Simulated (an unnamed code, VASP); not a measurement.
# Cross-check of PtSe2 (Sudovikovite) between VASP and the unnamed code, part 2 of 2

One calculation is typed for both programs; each brings its own data sets. How far apart do they land? The cell is taken from a series of runs on this material, whose earlier steps may have relaxed, scaled, displaced or heated it; both programs get it as it stands.

VASP 6.6.1 and the unnamed code.

So far: The starting structure; VASP: zone-centre phonons, PBEsol with D3(BJ).

## (3) the unnamed code: zone-centre phonons, PBEsol with D3(BJ)

Level of this step: the unnamed code beside VASP: Kohn-Sham DFT, plane waves, PBEsol with D3(BJ) (unnamed code).

The unnamed code runs on its PAW soft_1 files.

The same cell, functional, mesh and smearing now go to the unnamed code, which takes its cutoff from its data sets.

Input file input.yaml:

```yaml
crystal:
  lattice:
    - [3.7613814349, 0.0, 0.0]
    - [-1.8806907174, 3.257451876, 0.0]
    - [0.0, 0.0, 4.8499038801]
  atoms:
    - { symbol: Se, position: [0.3333333333, 0.6666666667, 0.2613332273] }
    - { symbol: Se, position: [0.6666666667, 0.3333333333, 0.7386667727] }
    - { symbol: Pt, position: [0.0, 0.0, 0.0] }
kpoints:
  mp_grid: { grid: [15, 15, 8] }
hamiltonian:
  xc: pbesol
  dispersion: d3bj
  pseudopotentials: { kind: paw, paw: { folder: soft_1 }, xc_functional: pbe }
scf:
  occupations: { method: methfessel_paxton, width: 0.2 }
output:
  eigenvalues: true
phonons:
  method: dfpt
```

Launch:

```bash
dft run input.yaml --threads 4 --pin off --max-ram 10240MiB --backend cpu --events-out ev --progress --plain --runs-dir out
```

Numbers of over 12 decimals in the logs are rounded to 6 here.

Log:

```text
Engine: dft, aarch64-unknown-linux-gnu
Pseudopotentials: kind: paw
Pseudopotential: Se, paw, valence charge 16, recommended cutoff 420 eV (normal), soft_1/Se.paw
Pseudopotential: Pt, paw, valence charge 18, recommended cutoff 420 eV (normal), soft_1/Pt.paw
Functional definition: PBEsol
  exchange = pbesol_x
  correlation = pbesol_c
Crystal: 3 atoms, lattice volume = 59.424 Å³
Basis set: ecut = 420 eV, 1169 PW (Γ), exchange–correlation on 54×54×72 points (8 copies of the dense FFT grid, shifted against one another)
Bands: 30, of which v1, the nominal top of the filled ones, is band 25 counted from 1 (24 counted from 0)
Symmetry: 12 space group operations
k-points: 488 of 1800 (irreducible under 2 space group operations, time reversal used)
Non-local potential: Se, projectors of the file, l = 0: 2, l = 1: 2, l = 2: 3, l = 3: 1
Non-local potential: Pt, projectors of the file, l = 0: 3, l = 1: 2, l = 2: 2, l = 3: 1
PAW form: soft (Blöchl's): semilocal exchange-correlation on the pseudo side does not see the compensation charge
PAW frozen core: Se, regenerated for the run's functional, and the local potential with it (the file was generated under x = pbe(κ = 0.804, μ = 0.219515), c = pbe(β = 0.066725))
PAW frozen core: Pt, regenerated for the run's functional, and the local potential with it (the file was generated under x = pbe(κ = 0.804, μ = 0.219515), c = pbe(β = 0.066725))
PAW one-centre angular grid: Se, 590 points (default); XC on 64 Gauss nodes
PAW one-centre angular grid: Pt, 590 points (default); XC on 64 Gauss nodes
Initial density: superposition of atomic densities (chi_scale 0.1, normalization cell, long waves kept (reshape's long-wave potential 0.01 eV rms))
Initial wavefunctions: pseudopotential atomic-orbital guess
Functional: x = pbesol(κ = 0.804, μ = 0.123457), c = pbesol(β = 0.046)
SCF iter   1: F=—  HF=-23236.585421 eV  |F-HF|=—  |Δ(HF+E_count)|=         —  Δρ=5.05e-2  dr2=7.83e-1  ethr=3.10e-3  ⟨swp⟩=5.1  Hψ=53152  notcnv=0
preconditioner: auto → Kerker (q_TF=auto, 2.651 Å⁻¹)  [metal: Δε(μ)=0.034 eV  Ē_g=10.075 eV  σ=0.200 eV  W_gap=0.14  n_scr=22 (ndim 8)  ℏωp=22.6 eV  f_vac=0.008  D(μ)=0.61/eV (n_scr^D=2)]
SCF iter   2: F=—  HF=-23236.425304 eV  |F-HF|=—  |Δ(HF+E_count)|=   1.60e-1  S|Δr|=    0.00e0  Δρ=2.51e-2  dr2=2.27e-1  ethr=1.57e-3  ⟨swp⟩=2.0  Hψ=20623  notcnv=0  defer=152
SCF iter   3: F=—  HF=-23236.372875 eV  |F-HF|=—  |Δ(HF+E_count)|=   5.24e-2  S|Δr|=    0.00e0  Δρ=8.56e-3  dr2=3.96e-2  ethr=4.54e-4  ⟨swp⟩=2.0  Hψ=16381  notcnv=0  defer=152
SCF iter   4: F=—  HF=-23236.363693 eV  |F-HF|=—  |Δ(HF+E_count)|=   9.18e-3  S|Δr|=    0.00e0  Δρ=1.49e-3  dr2=3.44e-3  ethr=7.92e-5  ⟨swp⟩=3.0  Hψ=26953  notcnv=0  defer=152
SCF iter   5: F=—  HF=-23236.363223 eV  |F-HF|=—  |Δ(HF+E_count)|=   4.70e-4  S|Δr|=    0.00e0  Δρ=8.20e-4  dr2=8.54e-4  ethr=6.87e-6  ⟨swp⟩=2.0  Hψ=24727  notcnv=0  defer=152
SCF iter   6: F=—  HF=-23236.362954 eV  |F-HF|=—  |Δ(HF+E_count)|=   2.70e-4  S|Δr|=    0.00e0  Δρ=2.95e-4  dr2=9.90e-5  ethr=1.71e-6  ⟨swp⟩=2.0  Hψ=24745  notcnv=0  defer=152
SCF iter   7: F=—  HF=-23236.362953 eV  |F-HF|=—  |Δ(HF+E_count)|=   5.71e-7  S|Δr|=    0.00e0  Δρ=6.46e-5  dr2=3.88e-6  ethr=1.98e-7  ⟨swp⟩=2.0  Hψ=19157  notcnv=0  defer=152
SCF iter   8: F=—  HF=-23236.362963 eV  |F-HF|=—  |Δ(HF+E_count)|=   1.00e-5  S|Δr|=    0.00e0  Δρ=3.02e-5  dr2=8.47e-7  ethr=7.76e-9  ⟨swp⟩=2.0  Hψ=24948  notcnv=0  defer=152
SCF iter   9: F=—  HF=-23236.362963 eV  |F-HF|=—  |Δ(HF+E_count)|=   1.28e-7  S|Δr|=    0.00e0  Δρ=1.19e-5  dr2=9.67e-8  ethr=1.69e-9  ⟨swp⟩=2.0  Hψ=18977  notcnv=0  defer=152
SCF iter  10: F=—  HF=-23236.362963 eV  |F-HF|=—  |Δ(HF+E_count)|=   1.91e-8  S|Δr|=    0.00e0  Δρ=4.95e-6  dr2=1.27e-8  ethr=1.93e-10  ⟨swp⟩=2.0  Hψ=19138  notcnv=0  defer=152
SCF iter  11: F=—  HF=-23236.362963 eV  |F-HF|=—  |Δ(HF+E_count)|=   3.66e-9  S|Δr|=    0.00e0  Δρ=1.23e-6  dr2=8.64e-10  ethr=2.54e-11  ⟨swp⟩=2.3  Hψ=22335  notcnv=0  defer=152
SCF iter  12: F=—  HF=-23236.362963 eV  |F-HF|=—  |Δ(HF+E_count)|=  5.68e-10  S|Δr|=    0.00e0  Δρ=5.58e-7  dr2=1.04e-10  ethr=1.73e-12  ⟨swp⟩=2.4  Hψ=23408  notcnv=0  defer=152
SCF iter  13: F=-23236.362963 eV  HF=-23236.362963 eV  |F-HF|=7.28e-12  |Δ(HF+E_count)|=  6.55e-11  S|Δr|=    0.00e0  Δρ=1.02e-7  dr2=4.79e-12  ethr=1.00e-12  ⟨swp⟩=6.4  Hψ=72877  notcnv=0
SCF 1 converged in 13 iterations: F = -23236.362963 eV  dr2 = 4.79e-12
  greatest PAW one-centre occupation: 1.000 electrons in one spin orbital (limit 2), on the Pt atom at site 2 (counted from 0), in its partial waves of l = 0
DFPT response loops at Γ: preconditioner auto → Kerker (q_TF=auto, 2.651 Å⁻¹) (partly filled bands, converged f_vac=0.020); β = 1.00, the filter's whole step (`scf.mixing.beta` (0.50) is not read by the response loops under this deck's `scf.mixing.preconditioner`; to damp them name `kerker` or `kerker_dos`, under which they read `scf.mixing.beta`, and type it under 1.00, their step now; both keys bind the ground state too); Broyden in place of MSR1
SCF converged after 13 iterations
Stability not checked: this state was not tested for a lower state beside it, because cold or Methfessel-Paxton smearing, or corrected tetrahedra, fill the levels in a way that the test cannot read (fill_not_monotonic; see scf.lower_state_search)
Free energy (F): -23236.362963 eV
Harris-Foulkes:  -23236.362963 eV  (|F-HF|=7.28e-12)
Internal energy: -23236.364095 eV  (E = F + TS)
E sigma→0 (E₀):  -23236.363246 eV
Entropy (-TS):   0.001132 eV (0.377 meV/atom)
Fermi energy:    13.171591 eV
--- Per-component energies (eV) ---
  E_band       = -962.770317
  E_kinetic    = 817.796561
  E_local      = -6940.273769  (includes V_loc(G=0)·N_el)
  E_nonlocal   = -497.280143
  E_hartree    = 3404.718196
  E_xc         = -400.386406
  E_vxc        = -451.941566  (∫ρ·V_xc dr)
  E_paw        = -13519.385958  (= ΣΔE_a)
  E_vpaw       = -700.508172  (= ΣTr[D̂ρ^β])
  E_aug_tail   = 0.000353  (compensation charges beyond the density's cutoff)
  E_ewald      = -6102.545473
  E_disp       = -1.311391  (pairwise vdW)
  E_core_change = 2.303935  (= ΣΔE_core)
  E_smearing   = 0.001132  (= −TS)
  E_closure    = -0.000000  (closes the sum)
  Σ components = -23236.362963   (vs F -23236.362963, Δ=0.00e0)
--- Band table (eV; the first three rows and the last of 488) ---
  k-point 0: bands = [... 21 lower, 10.7036, 12.1540, 12.1540, 13.9292, 14.3562, 14.3562, 16.4353, 17.2361, ... 1 higher]
  k-point 1: bands = [... 21 lower, 10.6926, 12.0387, 12.0387, 13.4641, 14.5323, 14.5323, 16.6031, 17.6793, ... 1 higher]
  k-point 2: bands = [... 21 lower, 10.6384, 11.7985, 11.7985, 12.5465, 14.9394, 14.9394, 17.0760, 18.5322, ... 1 higher]
  k-point 487: bands = [... 21 lower, 9.8561, 10.0955, 10.6529, 11.8743, 13.9039, 14.4184, 17.8371, 20.0903, ... 1 higher]
--- Phonons (Γ-DFPT): 4 representative perturbations + reference, on 488 of 1800 k-points (Σ response iterations 12) ---
  k mesh reduced under 2 symmetry operations, with k and −k counted as one. Each operation leaves every solved perturbation unchanged. A smaller set is not used because it would not reduce the number of displacements times k-points to solve
  ASR residual: 9.766e-5 → 0.000e0 eV/Å²; symmetrization residual: 1.473e-5 eV/Å²
  pairwise dispersion correction: d3bj (s6 = 1.0, s8 = 2.9491, a1 = 0.4466, a2_bohr = 6.1742), with the weights of each atom's references fixed at the reference crystal's, and the forces and stress that the weights' published response gives there kept as a pressure on the atom's counted neighbours (hamiltonian.dispersion)
  ASR residual per site (eV/Å²): 6.98e-5 6.98e-5 9.77e-5
  Γ frequencies (cm⁻¹): 0.00 0.00 0.00 163.12 163.12 202.48 213.16 213.16 217.79
  non-analytic LO–TO correction: not included (Born effective charges unavailable; polar crystals: no LO–TO splitting at Γ)
```

The job ended after 2 min (4 threads of Arm Neoverse V1, shared host; peak memory 2.7 GiB).

In the SCF lines HF is the Harris–Foulkes energy and dr2 the Hartree energy of the density residual, in eV; the loop may stop once dr2 is under the threshold and the program's other checks hold. Hψ counts applications of the Hamiltonian.

## (4) Differences

Known differences besides the potentials themselves: the data sets hold 50 valence electrons in the unnamed code (on its PAW soft_1 files) and 22 in VASP; the cutoff is 420 eV in the unnamed code and 500 eV in VASP; the unnamed code makes its cores anew for this functional, VASP keeps those of its PBE data sets; the unnamed code takes the dispersion share of the force constants at frozen C6 weights, VASP differentiates the full forces; VASP uses finite displacements, the unnamed code perturbation theory. Total energies have different zeros and are not compared.

Compared:

```csv
quantity,unnamed code,VASP,difference
optical mode 1 to 2 (cm⁻¹),163.1,163.5,-0.22 %
optical mode 3 (cm⁻¹),202.5,203.0,-0.23 %
optical mode 4 to 5 (cm⁻¹),213.2,214.1,-0.46 %
optical mode 6 (cm⁻¹),217.8,218.3,-0.24 %
```

Modes are paired by rising frequency, not by their patterns, so a pair may set unlike modes beside each other; they are those without the splitting of longitudinal modes.

## (5) Results

```yaml
r_m_s_difference_of_the_optical_zone_centre_modes_each_program_s_sorted_by_frequency_zone_centre_phonons_pbesol_with_d3_bj: 0.67 cm⁻¹
```

What this shows: The r.m.s. difference of the optical zone-centre modes, each program's sorted by frequency is 0.67 cm⁻¹ (zone-centre phonons, PBEsol with D3(BJ)). The data sets hold unlike numbers of valence electrons (50 in the unnamed code and 22 in VASP), so part of the differences may come from the potentials. Such differences can come from data sets, numerical settings and the points named under the comparisons, not from the functional's error against experiment.

[Lines on the potential files, build, host, timing and source positions are cut from VASP's logs without a mark.]

[Logs are printed without paths, hosts, clocks, repeated set-up lines and the standing remarks that a program may print on its own settings, such as how far it seeks lower states.]

[Hosts, paths, dates, database ids (printed as entryN), source tags and the programs' standing remarks are cut or masked in the printed files.]

[VASP runs that did not converge can be left out without a line of their own.]
